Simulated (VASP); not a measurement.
# CdPbS2 (P1) in VASP: notebook, part 2 of 2

VASP 6.6.1. Earlier steps stand in the parts before.

## 4. Single point, PBEsol

File INCAR:

```
  PREC = Accurate
  ENCUT = 500
  EDIFF = 1E-6
  ISMEAR = -1
  SIGMA = 0.05
  LREAL = False
  LASPH = True
  NELM = 120
  ALGO = Normal
  ISIF = 2
  LWAVE = False
  LCHARG = False
  GGA = PS
  NBANDS = 27
  GGA_COMPAT = False
```

File KPOINTS:

```
regular mesh
0
Gamma
  3 3 3
```

File POSCAR:

```
CdPbS2
1.0
    4.0915800000      0.0000000000      0.0000000000
    0.0000000000      4.0915800000      0.0000000000
    0.0000000000      0.0000000000      5.7944300000
Cd Pb S
1 1 2
Direct
    0.9964500000      0.0019623826      0.9969800000
    0.5011800000      0.5038300000      0.5018400000
    0.0060200000      0.9969600000      0.5036300000
    0.4986300000      0.5044400000      0.9946100000
```

Potentials or basis: VASP PAW PBE potentials, release 64 (Cd, Pb_d, S).

Started as:

```console
$ cat potpaw_PBE.64/Cd/POTCAR potpaw_PBE.64/Pb_d/POTCAR potpaw_PBE.64/S/POTCAR > POTCAR
$ mpirun -np 1 vasp_std > vasp.out
```

OUTCAR:

```text
PREC = Accurate
   ENCUT = 500
   EDIFF = 1E-6
   ISMEAR = -1
   LREAL = False
   LASPH = True
   NELM = 120
   ISIF = 2
   GGA = PS

 ion  position               nearest neighbor table
   1  0.996  0.002  0.997-   3 2.86   4 2.88   4 2.89   4 2.89   4 2.91   3 2.94
   2  0.501  0.504  0.502-   4 2.86   3 2.86   3 2.89   3 2.90   3 2.93   4 2.94
   3  0.006  0.997  0.504-   1 2.86   2 2.86   2 2.89   2 2.90   2 2.93   1 2.94
   4  0.499  0.504  0.995-   2 2.86   1 2.88   1 2.89   1 2.89   1 2.91   2 2.94

  LATTYP: Found a simple tetragonal cell.
 ALAT       =     4.0915800000
 C/A-ratio  =     1.4161839681

  Lattice vectors:

 A1 = (   4.0915800000,   0.0000000000,   0.0000000000)
 A2 = (   0.0000000000,   4.0915800000,   0.0000000000)
 A3 = (   0.0000000000,   0.0000000000,   5.7944300000)

Analysis of symmetry for initial positions (statically):
=====================================================================
 Subroutine PRICEL returns:
 Original cell was already a primitive cell.

 Routine SETGRP: Setting up the symmetry group for a
 simple tetragonal supercell.

 Subroutine GETGRP returns: Found  1 space group operations
 (whereof  1 operations were pure point group operations)
 out of a pool of 16 trial point group operations.

The static configuration has the point symmetry C_1 .

Analysis of symmetry for dynamics (positions and initial velocities):
=====================================================================
 Subroutine PRICEL returns:
 Original cell was already a primitive cell.

 Routine SETGRP: Setting up the symmetry group for a
 simple tetragonal supercell.

 Subroutine GETGRP returns: Found  1 space group operations
 (whereof  1 operations were pure point group operations)
 out of a pool of 16 trial point group operations.

The dynamic configuration has the point symmetry C_1 .
[... 107 lines left out ...]
   ISMEAR =    -1;   SIGMA  =   0.05  broadening in eV -4-tet -1-fermi 0-gaus
   EFERMI_NEDOS =   21; number of points for ismear=-14 and -15
   IALGO  =     38    algorithm
   IMIX   =      4    mixing-type and parameters
     AMIX     =   0.40;   BMIX     =  1.00
     AMIX_MAG =   1.60;   BMIX_MAG =  1.00
  volume/ion in A,a.u.               =      24.25       163.66
  Fermi-wavevector in a.u.,A,eV,Ry     =   1.197857  2.263622 19.522485  1.434862
  Thomas-Fermi vector in A             =   2.333761
   LORBIT       =      0    0 simple, 1 ext, 2 COOP (PROOUT), +10 PAW based schemes
   GGA     = PS    functional components
   LHFCALC =     F    Hartree Fock is set to
   AEXX    =    0.0000 exact exchange contribution
   IVDW    =     0    specifies the selected vdW correction
   LEPSILON=     F    determine dielectric tensor
   LRPA    =     F    only Hartree local field effects (RPA)
 non-spin polarized calculation
  energy-cutoff  :      500.00
  volume of cell :       97.00
 maximum number of plane-waves:      2485
 NGX is ok and might be reduce to    30
   NGX = 15   NGY = 15   NGZ = 21

 number of electron      37.9999993 magnetization

 Free energy of the ion-electron system (eV)
  ---------------------------------------------------
  ext. energy  EPLUGINS =         0.00000000
  ---------------------------------------------------
  free energy    TOTEN  =       -15.85914588 eV

  energy without entropy =      -15.84796718  energy(sigma->0) =      -15.85355653

 E-fermi :   3.7080     XC(G=0): -10.0159

 val. band max:        3.6121562571   @ k =   0.0000  -0.3333   0.3333
 cond. band min:       4.9590386799   @ k =   0.3333   0.3333   0.0000
 fundamental gap:      1.3468824228
 Fermi energy:         3.7080470418

 k-point     1 :       0.0000    0.0000    0.0000
  band No.  band energies     occupation
      1     -12.2721      2.00000
      2     -12.1906      2.00000
      3     -12.1465      2.00000
      4     -12.1210      2.00000
      5     -12.1209      2.00000
      6      -9.1643      2.00000
[... 409 lines left out ...]
     26      10.1069      0.00000
     27      12.5454      0.00000

------------------------ aborting loop because EDIFF is reached ----------------------------------------

  FORCE on cell =-STRESS in cart. coord.  units (eV):
  Direction    XX          YY          ZZ          XY          YZ          ZX
  --------------------------------------------------------------------------------------
  -------------------------------------------------------------------------------------
  Total       -2.0750318     -2.0744911     -3.0065230     -0.0098718     -0.0029485      0.0020191
  in kB      -34.2722420    -34.2633128    -49.6572078     -0.1630478     -0.0486981      0.0333483
  external PRESSURE =     -39.3975875 kB  Pullay stress =       0.0000000 kB

 VOLUME and BASIS-vectors are now :
 -----------------------------------------------------------------------------
  energy-cutoff  :      500.00
  volume of cell :       97.00
      direct lattice vectors                 reciprocal lattice vectors
     4.091580000  0.000000000  0.000000000     0.244404362  0.000000000  0.000000000
     0.000000000  4.091580000  0.000000000     0.000000000  0.244404362  0.000000000
     0.000000000  0.000000000  5.794430000     0.000000000  0.000000000  0.172579529

 POSITION                                       TOTAL-FORCE (eV/Angst)
 -----------------------------------------------------------------------------------
      4.07705      0.00803      5.77693        -0.001682     -0.001838     -0.002248
      2.05062      2.06146      2.90788         0.019117     -0.041135     -0.062055
      0.02463      4.07914      2.91825        -0.046793      0.059765     -0.048732
      2.04018      2.06396      5.76320         0.029357     -0.016792      0.113036
 -----------------------------------------------------------------------------------
    total drift:                               -0.000224      0.000713      0.000688

  FREE ENERGIE OF THE ION-ELECTRON SYSTEM (eV)
  ---------------------------------------------------
  free  energy   TOTEN  =       -15.8591458772 eV

  energy  without entropy=      -15.8479671800  energy(sigma->0) =      -15.85355653
```

Wall time 20 s (1 thread of Intel Xeon 8481C, shared host); peak memory 0.2 GiB.

What came out:

| Quantity | Value |
| --- | --- |
| Free energy | -15.8591 eV |
| Pressure | -3.9 GPa |
| Largest force | 0.118 eV/Å |
| Band gap on the k mesh | zero (bands 19 and 20 overlap by 0.29 eV) |

Forces on the atoms (eV/Å):
```
Cd  -0.002 -0.002 -0.002
Pb   0.019 -0.041 -0.062
S   -0.047  0.060 -0.049
S    0.029 -0.017  0.113
```

Stress tensor (GPa, compression positive):
```
-3.43 -0.02  0.00
-0.02 -3.43  0.00
 0.00  0.00 -4.97
```

Levels at points of the mesh, in eV from the Fermi level:
```csv
k point,band 17,band 18,band 19,band 20,band 21,band 22
"(0.00, 0.00, 0.00)",-1.23,-1.15,-1.15,-0.39,4.94,6.72
```

Caveat: the k points lie up to 0.51 Å⁻¹ apart; semilocal functionals underestimate gaps, and a narrow one can read as zero; the PAW data sets were made with another functional, which shifts forces and pressure a little; spin-orbit coupling is left out, which moves the levels of the heavy elements.

## 5. Overview

| cell | gap on the mesh (eV) | pressure (GPa) | largest force (eV/Å) |
| --- | --- | --- | --- |
| a = 4.092, b = 4.092, c = 5.794 Å, 4 atoms, atomic positions A | none | -3.9 | 0.12 |
| a = 4.098, b = 4.098, c = 5.804 Å, 4 atoms, atomic positions A | none | -4.2 | 0.11 |
| a = 4.092, b = 4.092, c = 5.794 Å, 4 atoms, atomic positions B | none | -3.9 | 0.12 |

Alike in all rows: task single point; level PBEsol; potentials or basis VASP PAW PBE potentials, release 64 (Cd, Pb_d, S); no spin polarisation; k mesh 3 × 3 × 3; cutoff (eV) 500; smearing fermi-dirac 0.05 eV.

Caveats: all runs use coarse meshes; semilocal functionals underestimate gaps, and a narrow one can read as zero; the PAW data sets were made with another functional, which shifts forces and pressure a little; spin-orbit coupling is left out, which moves the levels of the heavy elements.

Total energies depend on the potentials used, so only differences within one code and one set of settings carry meaning.

The gap in the log of VASP goes by the Fermi energy; the results here count the filled bands.